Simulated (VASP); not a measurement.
# ZrPbO4 (P4/mmm) in VASP: a series of runs

Runs on ZrPbO4. Level: PBE. Tasks: relaxation of cell and atoms, single point.

Everything below comes from runs of VASP 6.6.1. Logs are shortened: lines on timing, memory, paths and dates and some standing lists are left out, and cuts for length are marked.

## (1) The cell of the first run

It takes space group P4/mmm (No. 123, tetragonal). Conventional cell: a = 3.755 Å, b = 3.755 Å, c = 5.397 Å, α = 90.00°, β = 90.00°, γ = 90.00°. Within 3.1 Å of Zr (site symmetry 4/mmm) lie 8 O at 2.35 Å. Within 3.0 Å of Pb (site symmetry 4/mmm) lie 8 O at 2.27 Å. Within 3.0 Å of O (site symmetry 2mm) lie 2 Pb at 2.27 Å and 2 Zr at 2.35 Å and 6 O at 2.56 to 2.84 Å.

The cell was built from a structure type or drawn by symmetry, and may not be a known phase.

## (2) Relaxation of cell and atoms, PBE

Contents of INCAR:

```
PREC = Accurate
ENCUT = 600
EDIFF = 1E-6
ISMEAR = 0
SIGMA = 0.1
LREAL = F
LASPH = T
NELM = 100
ALGO = Normal
ISIF = 3
LWAVE = F
LCHARG = F
GGA = PE
IBRION = 2
NSW = 90
EDIFFG = -0.04
```

Contents of KPOINTS:

```
Automatic mesh
0
Gamma
  4 4 4
```

Contents of POSCAR:

```
ZrPbO4
1.0
    3.7554252200      0.0000000000      0.0000000000
    0.0000000000      3.7554252200      0.0000000000
    0.0000000000      0.0000000000      5.3965479700
Zr Pb O
1 1 4
Direct
    0.5000000000      0.5000000000      0.5000000000
    0.0000000000      0.0000000000      0.0000000000
    0.5000000000      0.0000000000      0.7631459800
    0.0000000000      0.5000000000      0.2368540200
    0.5000000000      0.0000000000      0.2368540200
    0.0000000000      0.5000000000      0.7631459800
```

Potentials or basis: VASP PAW PBE potentials, release 64 (Zr_sv, Pb_d, O).

Run with:

```
> cat potpaw_PBE.64/Zr_sv/POTCAR potpaw_PBE.64/Pb_d/POTCAR potpaw_PBE.64/O/POTCAR > POTCAR
> mpirun -np 1 vasp_std > vasp.out
```

OUTCAR:

```text
PREC = Accurate
   ENCUT = 600
   EDIFF = 1E-6
   ISMEAR = 0
   LREAL = F
   LASPH = T
   NELM = 100
   ISIF = 3
   GGA = PE
   IBRION = 2
   NSW = 90
   EDIFFG = -0.04

 ion  position               nearest neighbor table
   1  0.500  0.500  0.500-   3 2.35   4 2.35   5 2.35   6 2.35   3 2.35   5 2.35   4 2.35   6 2.35
                             2 3.79   2 3.79   2 3.79   2 3.79   2 3.79   2 3.79   2 3.79   2 3.79
   2  0.000  0.000  0.000-   3 2.27   4 2.27   5 2.27   6 2.27   4 2.27   6 2.27   3 2.27   5 2.27
                             1 3.79   1 3.79   1 3.79   1 3.79   1 3.79   1 3.79   1 3.79   1 3.79
   3  0.500  0.000  0.763-   2 2.27   2 2.27   1 2.35   1 2.35
   4  0.000  0.500  0.237-   2 2.27   2 2.27   1 2.35   1 2.35
   5  0.500  0.000  0.237-   2 2.27   2 2.27   1 2.35   1 2.35
   6  0.000  0.500  0.763-   2 2.27   2 2.27   1 2.35   1 2.35

  LATTYP: Found a simple tetragonal cell.
 ALAT       =     3.7554252200
 C/A-ratio  =     1.4370005136

  Lattice vectors:

 A1 = (   3.7554252200,   0.0000000000,   0.0000000000)
 A2 = (   0.0000000000,   3.7554252200,   0.0000000000)
 A3 = (   0.0000000000,   0.0000000000,   5.3965479700)

Analysis of symmetry for initial positions (statically):
=====================================================================
 Subroutine PRICEL returns:
 Original cell was already a primitive cell.

 Routine SETGRP: Setting up the symmetry group for a
 simple tetragonal supercell.

 Subroutine GETGRP returns: Found 16 space group operations
 (whereof 16 operations were pure point group operations)
 out of a pool of 16 trial point group operations.

The static configuration has the point symmetry D_4h.

Analysis of symmetry for dynamics (positions and initial velocities):
=====================================================================
 Subroutine PRICEL returns:
 Original cell was already a primitive cell.

 Routine SETGRP: Setting up the symmetry group for a
 simple tetragonal supercell.

 Subroutine GETGRP returns: Found 16 space group operations
 (whereof 16 operations were pure point group operations)
 out of a pool of 16 trial point group operations.

The dynamic configuration has the point symmetry D_4h.

 Subroutine INISYM returns: Found 16 space group operations
 (whereof 16 operations are pure point group operations),
 and found     1 'primitive' translations

----------------------------------------------------------------------------------------

                                     Primitive cell

  volume of cell :      76.1087

[... 79 lines left out ...]
 SYSTEM =  unknown system
   PREC   = accura    normal or accurate (medium, high low for compatibility)
   ISTART =      0    job   : 0-new  1-cont  2-samecut
   ICHARG =      2    charge: 1-file 2-atom 10-const
   ISPIN  =      1    spin polarized calculation?
   LNONCOLLINEAR =      F non collinear calculations
   LSORBIT =      F    spin-orbit coupling
   LASPH  =      T    aspherical Exc in radial PAW
   ENCUT  =  600.0 eV  44.10 Ry    6.64 a.u.   7.50  7.50 10.78*2*pi/ulx,y,z
   NELM   =    100;   NELMIN=  2; NELMDL= -5     # of ELM steps
   EDIFF  = 0.1E-05   stopping-criterion for ELM
   LREAL  =      F    real-space projection
   EDIFFG = -.4E-01   stopping-criterion for IOM
   NSW    =     90    number of steps for IOM
   IBRION =      2    ionic relax: 0-MD 1-quasi-New 2-CG
   NFREE  =      1    steps in history (QN), initial steepest desc. (CG)
   ISIF   =      3    stress and relaxation
   ISYM   =      2    0-nonsym 1-usesym 2-fastsym
   POTIM  = 0.5000    time-step for ionic-motion
   TEBEG  =    0.0;   TEEND  =   0.0 temperature during run
   PSTRESS=    0.0 pullay stress
   NELECT =      50.0000    total number of electrons
   NUPDOWN=      -1.0000    fix difference up-down
   EMIN   =  10.00;   EMAX   =-10.00  energy-range for DOS
   EFERMI =   0.00;   METHOD = LEGACY
   ISMEAR =     0;   SIGMA  =   0.10  broadening in eV -4-tet -1-fermi 0-gaus
   EFERMI_NEDOS =   21; number of points for ismear=-14 and -15
   IALGO  =     38    algorithm
   IMIX   =      4    mixing-type and parameters
     AMIX     =   0.40;   BMIX     =  1.00
     AMIX_MAG =   1.60;   BMIX_MAG =  1.00
  volume/ion in A,a.u.               =      12.68        85.60
  Fermi-wavevector in a.u.,A,eV,Ry     =   1.423159  2.689380 27.556987  2.025381
  Thomas-Fermi vector in A             =   2.543786
   LORBIT       =      0    0 simple, 1 ext, 2 COOP (PROOUT), +10 PAW based schemes
   GGA     = PE    functional components
   LHFCALC =     F    Hartree Fock is set to
   AEXX    =    0.0000 exact exchange contribution
   IVDW    =     0    specifies the selected vdW correction
   LEPSILON=     F    determine dielectric tensor
   LRPA    =     F    only Hartree local field effects (RPA)
 conjugate gradient relaxation of ions
 non-spin polarized calculation
 Gauss-broadening in eV      SIGMA  =   0.10
  energy-cutoff  :      600.00
  volume of cell :       76.11
 maximum number of plane-waves:      2590
   NGX = 15   NGY = 15   NGZ = 21

--------------------------------------- Ionic step        1  -------------------------------------------

 number of electron      50.0000001 magnetization

 Free energy of the ion-electron system (eV)
  ---------------------------------------------------
  ext. energy  EPLUGINS =         0.00000000
  ---------------------------------------------------
  free energy    TOTEN  =       -43.10765914 eV

  energy without entropy =      -43.10476624  energy(sigma->0) =      -43.10621269

------------------------ aborting loop because EDIFF is reached ----------------------------------------

  FORCE on cell =-STRESS in cart. coord.  units (eV):
  Direction    XX          YY          ZZ          XY          YZ          ZX
  --------------------------------------------------------------------------------------
  -------------------------------------------------------------------------------------
  Total       -2.7607736     -2.7607736     -5.4110902      0.0000000      0.0000000     -0.0000000
  in kB      -58.1175224    -58.1175224   -113.9097976      0.0000000      0.0000000     -0.0000000
  external PRESSURE =     -76.7149475 kB  Pullay stress =       0.0000000 kB
[... 187 lines left out ...]
--------------------------------------- Ionic step        6  -------------------------------------------

 number of electron      49.9999984 magnetization

 Free energy of the ion-electron system (eV)
  ---------------------------------------------------
  ext. energy  EPLUGINS =         0.00000000
  ---------------------------------------------------
  free energy    TOTEN  =       -43.84254780 eV

  energy without entropy =      -43.84025218  energy(sigma->0) =      -43.84139999

 E-fermi :   6.5109     XC(G=0): -11.4182

 val. band max:        6.3615639643   @ k =   0.5000   0.5000   0.0000
 cond. band min:       6.5194287974   @ k =   0.5000   0.5000   0.2500
 fundamental gap:      0.1578648332
 Fermi energy:         6.5108531158

 k-point     1 :       0.0000    0.0000    0.0000
  band No.  band energies     occupation
      1     -41.9138      2.00000
      2     -20.0437      2.00000
      3     -19.8309      2.00000
      4     -19.8309      2.00000
      5     -12.0377      2.00000
      6     -11.0928      2.00000
[... 616 lines left out ...]
  FREE ENERGIE OF THE ION-ELECTRON SYSTEM (eV)
  ---------------------------------------------------
  free  energy   TOTEN  =       -43.8425477993 eV

  energy  without entropy=      -43.8402521821  energy(sigma->0) =      -43.84139999

 reached required accuracy - stopping structural energy minimisation
```

CONTCAR:

```text
ZrPbO4
   1.00000000000000
     3.7119026297645963    0.0000000000000000   -0.0000000000000000
     0.0000000000000000    3.7119026297645963    0.0000000000000000
    -0.0000000000000000   -0.0000000000000000    5.2851651822664767
  Zr              Pb              O
     1     1     4
Direct
     0.5000000000000000    0.5000000000000000    0.5000000000000000
     0.0000000000000000    0.0000000000000000    0.0000000000000000
     0.5000000000000000    0.0000000000000000    0.7387259099154121
     0.0000000000000000    0.5000000000000000    0.2612740900845879
     0.5000000000000000    0.0000000000000000    0.2612740900845879
     1.0000000000000000    0.5000000000000000    0.7387259099154121

  0.00000000E+00  0.00000000E+00  0.00000000E+00
  0.00000000E+00  0.00000000E+00  0.00000000E+00
  0.00000000E+00  0.00000000E+00  0.00000000E+00
  0.00000000E+00  0.00000000E+00  0.00000000E+00
  0.00000000E+00  0.00000000E+00  0.00000000E+00
  0.00000000E+00  0.00000000E+00  0.00000000E+00
```

Run time: 98 s. Hardware: 1 thread of Intel Xeon 6975P-C (Granite Rapids), shared host; peak memory 0.24 GiB.

Results:

| Quantity | Value |
| --- | --- |
| Free energy | -43.8425 eV |
| Relaxed volume | 12.14 Å³/atom |
| Relaxed cell | a = 3.712 Å, b = 3.712 Å, c = 5.285 Å, α = 90.00°, β = 90.00°, γ = 90.00° |
| Space group after relaxing (to 0.1 Å) | P4/mmm (No. 123) |
| Energy gained by relaxing | 122.5 meV/atom |
| Ionic steps | 6 |
| Pressure after relaxing | 0.0 GPa |
| Largest force after relaxing | 0.014 eV/Å |
| Band gap on the k mesh | zero (bands 25 and 26 overlap by 0.38 eV) |

Forces on the atoms (eV/Å):
```
Zr   0.000  0.000  0.000
Pb   0.000  0.000  0.000
O    0.000  0.000  0.014
O    0.000  0.000 -0.014
O    0.000  0.000 -0.014
O    0.000  0.000  0.014
```

Stress tensor (GPa, compression positive):
```
 0.10  0.00  0.00
 0.00  0.10  0.00
 0.00  0.00 -0.08
```

The path:
| step | energy change (eV) | largest force (eV/Å) | pressure (GPa) | volume (Å³) |
| --- | --- | --- | --- | --- |
| 1 | 0.0000 | 2.3722 | -7.67 | 76.11 |
| 2 | -0.6358 | 0.1994 | 8.89 | 69.60 |
| 3 | -0.6545 | 0.5659 | 5.87 | 70.48 |
| 4 | -0.7219 | 0.1760 | -2.35 | 73.92 |
| 5 | -0.7333 | 0.0144 | -0.27 | 72.94 |
| 6 | -0.7349 | 0.0136 | 0.04 | 72.82 |

Final structure:
```yaml
crystal:
  lattice:
    - [3.71190, 0.00000, 0.00000]
    - [0.00000, 3.71190, 0.00000]
    - [0.00000, 0.00000, 5.28517]
  atoms:
    - { symbol: Zr, position: [0.50000, 0.50000, 0.50000] }
    - { symbol: Pb, position: [0.00000, 0.00000, 0.00000] }
    - { symbol: O, position: [0.50000, 0.00000, 0.73873] }
    - { symbol: O, position: [0.00000, 0.50000, 0.26127] }
    - { symbol: O, position: [0.50000, 0.00000, 0.26127] }
    - { symbol: O, position: [0.00000, 0.50000, 0.73873] }
```

Caveat: the k points lie up to 0.42 Å⁻¹ apart in the final cell; spin-orbit coupling is left out, which moves the levels of the heavy elements.

## (3) Single point, PBE (10.67 Å³/atom)

This run uses another cell than the first one, of 10.67 Å³/atom.

Contents of INCAR:

```
SYSTEM = ZrPbO4
PREC     = Accurate       ! precision mode
ENCUT    = 520            ! plane-wave cutoff, eV
EDIFF    = 1E-6           ! SCF threshold, eV
ISMEAR   = 0              ! smearing method
SIGMA    = 0.1            ! smearing width, eV
LREAL    = .False.        ! projectors in reciprocal space
LASPH    = .True.         ! aspherical terms in the spheres
NELM     = 60             ! most SCF steps
ALGO     = Normal         ! electronic algorithm
ISIF     = 2              ! what is computed and relaxed
LWAVE    = .False.        ! write WAVECAR
LCHARG   = .False.        ! write CHGCAR
GGA      = PE             ! functional
NBANDS   = 34             ! bands
```

Contents of KPOINTS:

```
Automatic mesh
0
Gamma
  10 10 8
  0 0 0
```

Contents of POSCAR:

```
ZrPbO4
1.0
    3.5604378874      0.0000000000      0.0000000000
    0.0000000000      3.5604378874      0.0000000000
    0.0000000000      0.0000000000      5.0504768222
Zr Pb O
1 1 4
Direct
    0.5000000000      0.5000000000      0.5000000000
    0.0000000000      0.0000000000      0.0000000000
    0.5000000000      0.0000000000      0.7421154175
    0.0000000000      0.5000000000      0.2578845825
    0.5000000000      0.0000000000      0.2578845825
    0.0000000000      0.5000000000      0.7421154175
```

Potentials or basis: VASP PAW PBE potentials, release 64 (Zr_sv, Pb_d, O).

Run with:

```
> cat potpaw_PBE.64/Zr_sv/POTCAR potpaw_PBE.64/Pb_d/POTCAR potpaw_PBE.64/O/POTCAR > POTCAR
> mpirun -np 1 vasp_std > vasp.out
```

Wall time 85 s (1 thread of Intel Xeon 6975P-C (Granite Rapids), shared host); peak memory 0.33 GiB.

It converged, with:

```
Free energy            : -43.0296 eV
Pressure               : 31.4 GPa
Largest force          : 0.008 eV/Å
Band gap on the k mesh : zero (bands 25 and 26 overlap by 0.20 eV)
```

Forces in eV/Å, atoms in the order of the input:
```
Zr   0.000  0.000  0.000
Pb   0.000  0.000  0.000
O    0.000  0.000 -0.008
O    0.000  0.000  0.008
O    0.000  0.000  0.008
O    0.000  0.000 -0.008
```

Levels at points of the mesh, in eV from the Fermi level:
```tsv
k point	band 21	band 22	band 23	band 24	band 25	band 26	band 27	band 28	band 29	band 30
(0.00, 0.00, 0.00)	-1.13	-1.13	-0.61	-0.61	-0.49	-0.16	3.82	4.19	7.54	8.05
(0.50, 0.00, 0.00)	-2.22	-2.04	-1.58	-1.56	-0.41	3.03	3.57	4.21	5.57	6.97
(0.50, 0.50, 0.00)	-1.06	-1.06	-0.47	-0.44	-0.23	-0.12	4.11	6.45	6.61	6.61
(0.00, 0.00, 0.50)	-1.71	-1.71	-1.33	-0.63	-0.63	2.26	3.80	3.83	6.06	7.28
(0.50, 0.00, 0.50)	-2.80	-2.74	-2.47	-2.15	-2.06	3.73	3.96	4.78	6.88	7.64
(0.50, 0.50, 0.50)	-2.23	-2.02	-0.69	-0.64	0.04	3.07	3.75	4.39	6.01	6.01
```

Caveat: the cell stands under pressure; spin-orbit coupling is left out, which moves the levels of the heavy elements.

(Part 1 of 2 ends here.)

The gap in the log of VASP goes by the Fermi energy; the results here count the filled bands.